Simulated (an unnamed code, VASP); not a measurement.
# CoSi2: VASP beside the unnamed code

Aim: how closely do two programs agree when they are given the same cell, functional and k mesh? The cell is taken from a series of runs on this material, whose earlier steps may have relaxed, scaled, displaced or heated it; both programs get it as it stands.

Program: the unnamed code. Level of theory: plane waves, with VASP 6.6.1 beside it; PBEsol. Results are calculated unless marked as measured.

### Step 1. Starting point

The structure is trigonal, space group R-3m (No. 166). The conventional cell has a = 3.869 Å, b = 3.869 Å, c = 9.004 Å, α = 90.00°, β = 90.00°, γ = 120.00°. Nearest to Si lie 4 Co at 2.30 to 2.34 Å. Co has 8 Si at 2.30 to 2.34 Å nearest. Farther neighbours are not listed.

As a file:

```cif
data_structure
_symmetry_space_group_name_H-M 'R-3m:H'
_symmetry_Int_Tables_number 166
_cell_length_a 3.8692
_cell_length_b 3.8692
_cell_length_c 9.0038
_cell_angle_alpha 90.000
_cell_angle_beta 90.000
_cell_angle_gamma 120.000
_cell_volume 116.74
loop_
_atom_site_label
_atom_site_type_symbol
_atom_site_symmetry_multiplicity
_atom_site_Wyckoff_symbol
_atom_site_fract_x
_atom_site_fract_y
_atom_site_fract_z
_atom_site_occupancy
Si1 Si 6 c 0.33333 0.66667 0.92180 1
Co1 Co 3 a 0.00000 0.00000 0.00000 1
```

### Step 2. The unnamed code: zone-centre phonons, PBEsol

The unnamed code runs on its PAW soft_1 files.

Second derivatives magnify differences that forces hide, and they need a tight electronic threshold.

input.yaml

```yaml
crystal:
  lattice:
    - [-0.0911861343, 2.6447771404, 2.6447771404]
    - [2.6447771404, -0.0911861343, 2.6447771404]
    - [2.6447771404, 2.6447771404, -0.0911861343]
  atoms:
    - { symbol: Si, position: [0.2551314109, 0.2551314109, 0.2551314109] }
    - { symbol: Si, position: [0.7448685891, 0.7448685891, 0.7448685891] }
    - { symbol: Co, position: [0.0, 0.0, 0.0] }
kpoints:
  mp_grid: { grid: [16, 16, 16] }
hamiltonian:
  xc: pbesol
  pseudopotentials: { kind: paw, paw: { folder: soft_1 }, xc_functional: pbe }
scf:
  occupations: { method: methfessel_paxton, width: 0.2 }
output:
  eigenvalues: true
phonons:
  method: dfpt
```

The run is started by

```bash
> dft run input.yaml --threads 4 --pin off --max-ram 10240MiB --backend cpu --events-out ev --progress --plain --runs-dir out
```

Numbers of over 12 decimals in the logs are rounded to 6 here.

What it wrote:

```text
Engine: dft, x86_64-unknown-linux-gnu
Pseudopotentials: kind: paw
Pseudopotential: Si, paw, valence charge 4, recommended cutoff 420 eV (normal), soft_1/Si.paw
Pseudopotential: Co, paw, valence charge 17, recommended cutoff 420 eV (normal), soft_1/Co.paw
Functional definition: PBEsol
  exchange = pbesol_x
  correlation = pbesol_c
Crystal: 3 atoms, lattice volume = 38.912 Å³
Basis set: ecut = 420 eV, 749 PW (Γ), exchange–correlation on 54×54×54 points (8 copies of the dense FFT grid, shifted against one another)
Bands: 17, of which v1, the nominal top of the filled ones, is band 13 counted from 1 (12 counted from 0)
Symmetry: 12 space group operations
k-points: 1098 of 4096 (irreducible under 2 space group operations, time reversal used)
Non-local potential: Si, projectors of the file, l = 0: 2, l = 1: 2, l = 2: 1
Non-local potential: Co, projectors of the file, l = 0: 3, l = 1: 2, l = 2: 3, l = 3: 1
PAW form: soft (Blöchl's): semilocal exchange-correlation on the pseudo side does not see the compensation charge
PAW frozen core: Si, regenerated for the run's functional, and the local potential with it (the file was generated under x = pbe(κ = 0.804, μ = 0.219515), c = pbe(β = 0.066725))
PAW frozen core: Co, regenerated for the run's functional, and the local potential with it (the file was generated under x = pbe(κ = 0.804, μ = 0.219515), c = pbe(β = 0.066725))
PAW one-centre angular grid: Si, 110 points (default); XC on 64 Gauss nodes
PAW one-centre angular grid: Co, 590 points (default); XC on 64 Gauss nodes
Initial density: superposition of atomic densities (chi_scale 0.1, normalization cell, long waves kept (reshape's long-wave potential 0.00 eV rms))
Initial wavefunctions: pseudopotential atomic-orbital guess
Functional: x = pbesol(κ = 0.804, μ = 0.123457), c = pbesol(β = 0.046)
SCF iter   1: F=—  HF=-6338.935490 eV  |F-HF|=—  |Δ(HF+E_count)|=         —  Δρ=1.42e-1  dr2=8.71e0  ethr=3.10e-3  ⟨swp⟩=5.2  Hψ=94884  notcnv=0
preconditioner: auto → Kerker (q_TF=auto, 2.534 Å⁻¹)  [metal: Δε(μ)=0.015 eV  Ē_g=8.640 eV  σ=0.200 eV  W_gap=0.06  n_scr=14 (ndim 8)  ℏωp=24.5 eV  f_vac=0.000  D(μ)=0.85/eV (n_scr^D=0)]
SCF iter   2: F=—  HF=-6338.150917 eV  |F-HF|=—  |Δ(HF+E_count)|=   7.85e-1  S|Δr|=    0.00e0  Δρ=5.95e-2  dr2=2.16e0  ethr=3.10e-3  ⟨swp⟩=2.4  Hψ=37165  notcnv=0  defer=191
SCF iter   3: F=—  HF=-6337.679325 eV  |F-HF|=—  |Δ(HF+E_count)|=   4.72e-1  S|Δr|=    0.00e0  Δρ=2.02e-2  dr2=2.29e-1  ethr=3.10e-3  ⟨swp⟩=2.1  Hψ=32673  notcnv=0  defer=191
SCF iter   4: F=—  HF=-6337.652501 eV  |F-HF|=—  |Δ(HF+E_count)|=   2.68e-2  S|Δr|=    0.00e0  Δρ=9.98e-3  dr2=2.82e-2  ethr=9.18e-4  ⟨swp⟩=1.1  Hψ=27476  notcnv=0  defer=163
SCF iter   5: F=—  HF=-6337.651438 eV  |F-HF|=—  |Δ(HF+E_count)|=   1.06e-3  S|Δr|=    0.00e0  Δρ=3.85e-3  dr2=7.15e-3  ethr=1.13e-4  ⟨swp⟩=1.1  Hψ=19180  notcnv=0  defer=161
SCF iter   6: F=—  HF=-6337.650527 eV  |F-HF|=—  |Δ(HF+E_count)|=   9.11e-4  S|Δr|=    0.00e0  Δρ=9.38e-4  dr2=5.74e-4  ethr=2.86e-5  ⟨swp⟩=1.0  Hψ=18517  notcnv=0  defer=161
SCF iter   7: F=—  HF=-6337.650509 eV  |F-HF|=—  |Δ(HF+E_count)|=   1.79e-5  S|Δr|=    0.00e0  Δρ=1.64e-4  dr2=1.75e-5  ethr=2.29e-6  ⟨swp⟩=2.0  Hψ=26804  notcnv=0  defer=161
SCF iter   8: F=—  HF=-6337.650509 eV  |F-HF|=—  |Δ(HF+E_count)|=   3.02e-7  S|Δr|=    0.00e0  Δρ=2.61e-5  dr2=3.18e-7  ethr=7.00e-8  ⟨swp⟩=2.1  Hψ=23405  notcnv=0  defer=161
SCF iter   9: F=—  HF=-6337.650508 eV  |F-HF|=—  |Δ(HF+E_count)|=   1.02e-6  S|Δr|=    0.00e0  Δρ=5.57e-6  dr2=1.13e-8  ethr=1.27e-9  ⟨swp⟩=2.1  Hψ=27128  notcnv=0  defer=161
SCF iter  10: F=—  HF=-6337.650508 eV  |F-HF|=—  |Δ(HF+E_count)|=   1.22e-9  S|Δr|=    0.00e0  Δρ=8.53e-7  dr2=2.88e-10  ethr=4.53e-11  ⟨swp⟩=2.3  Hψ=26267  notcnv=0  defer=161
SCF iter  11: F=—  HF=-6337.650508 eV  |F-HF|=—  |Δ(HF+E_count)|=  2.18e-11  S|Δr|=    0.00e0  Δρ=1.67e-7  dr2=1.11e-11  ethr=1.15e-12  ⟨swp⟩=2.4  Hψ=30712  notcnv=0  defer=161
SCF iter  12: F=-6337.650508 eV  HF=-6337.650508 eV  |F-HF|=0.00e0  |Δ(HF+E_count)|=  9.09e-13  S|Δr|=    0.00e0  Δρ=2.90e-8  dr2=2.38e-13  ethr=1.00e-12  ⟨swp⟩=5.7  Hψ=77211  notcnv=0
SCF 1 converged in 12 iterations: F = -6337.650508 eV  dr2 = 2.38e-13
  greatest PAW one-centre occupation: 1.000 electrons in one spin orbital (limit 2), on the Co atom at site 2 (counted from 0), in its partial waves of l = 1
DFPT response loops at Γ: preconditioner auto → Kerker (q_TF=auto, 2.534 Å⁻¹) (partly filled bands, converged f_vac=0.000); β = 1.00, the filter's whole step (`scf.mixing.beta` (0.50) is not read by the response loops under this deck's `scf.mixing.preconditioner`; to damp them name `kerker` or `kerker_dos`, under which they read `scf.mixing.beta`, and type it under 1.00, their step now; both keys bind the ground state too); Broyden in place of MSR1
SCF converged after 12 iterations
Stability not checked: this state was not tested for a lower state beside it, because cold or Methfessel-Paxton smearing, or corrected tetrahedra, fill the levels in a way that the test cannot read (fill_not_monotonic; see scf.lower_state_search)
Free energy (F): -6337.650508 eV
Harris-Foulkes:  -6337.650508 eV  (|F-HF|=0.00e0)
Internal energy: -6337.650449 eV  (E = F + TS)
E sigma→0 (E₀):  -6337.650493 eV
Entropy (-TS):   -0.000059 eV (-0.020 meV/atom)
Fermi energy:    12.564315 eV
--- Per-component energies (eV) ---
  E_band       = -289.708927
  E_kinetic    = 383.200134
  E_local      = -3925.446785  (includes V_loc(G=0)·N_el)
  E_nonlocal   = 480.490740
  E_hartree    = 1776.557905
  E_xc         = -207.626397
  E_vxc        = -219.639682  (∫ρ·V_xc dr)
  E_paw        = -2536.314461  (= ΣΔE_a)
  E_vpaw       = -561.429172  (= ΣTr[D̂ρ^β])
  E_aug_tail   = 0.000050  (compensation charges beyond the density's cutoff)
  E_ewald      = -2308.763176
  E_core_change = 0.251541  (= ΣΔE_core)
  E_smearing   = -0.000059  (= −TS)
  E_closure    = -0.000000  (closes the sum)
  Σ components = -6337.650508   (vs F -6337.650508, Δ=0.00e0)
--- Band table (eV; the first three rows and the last of 1098) ---
  k-point 0: bands = [... 9 lower, 10.7109, 13.0886, 15.6336, 15.6336, 15.7828, 15.7828, 16.2097, 16.8265]
  k-point 1: bands = [... 9 lower, 10.6954, 13.1436, 14.6717, 15.1386, 15.8079, 16.3081, 16.9527, 17.1030]
  k-point 2: bands = [... 9 lower, 10.6569, 12.9966, 14.0500, 14.5911, 15.3915, 16.8788, 17.0508, 17.7146]
  k-point 1097: bands = [... 9 lower, 11.0387, 11.0387, 11.9224, 11.9224, 14.5391, 15.6294, 15.6294, 16.5571]
--- Phonons (Γ-DFPT): 2 representative perturbations + reference, on 1098 of 4096 k-points (Σ response iterations 6) ---
  k mesh reduced under 2 symmetry operations, with k and −k counted as one. Each operation leaves every solved perturbation unchanged. A smaller set is not used because it would not reduce the number of displacements times k-points to solve
  ASR residual: 3.268e-6 → 0.000e0 eV/Å²; symmetrization residual: 9.522e-7 eV/Å²
  ASR residual per site (eV/Å²): 1.24e-6 1.24e-6 3.27e-6
  Γ frequencies (cm⁻¹): 0.00 0.00 0.00 304.69 304.69 305.50 305.50 328.19 337.80
  non-analytic LO–TO correction: not included (Born effective charges unavailable; polar crystals: no LO–TO splitting at Γ)
```

Wall time 2.5 min (4 threads of Intel Xeon at 2.50GHz (Skylake/Cascade Lake), shared host); peak memory 2.2 GiB.

In the SCF lines HF is the Harris–Foulkes energy and dr2 the Hartree energy of the density residual, in eV; the loop may stop once dr2 is under the threshold and the program's other checks hold. Hψ counts applications of the Hamiltonian.

(Continued in part 2 of 2.)

[Lines on the potential files, build, host, timing and source positions are cut from VASP's logs without a mark.]

[Logs are printed without paths, hosts, clocks, repeated set-up lines and the standing remarks that a program may print on its own settings, such as how far it seeks lower states.]

[Hosts, paths, dates, database ids (printed as entryN), source tags and the programs' standing remarks are cut or masked in the printed files.]

[VASP runs that did not converge can be left out without a line of their own.]
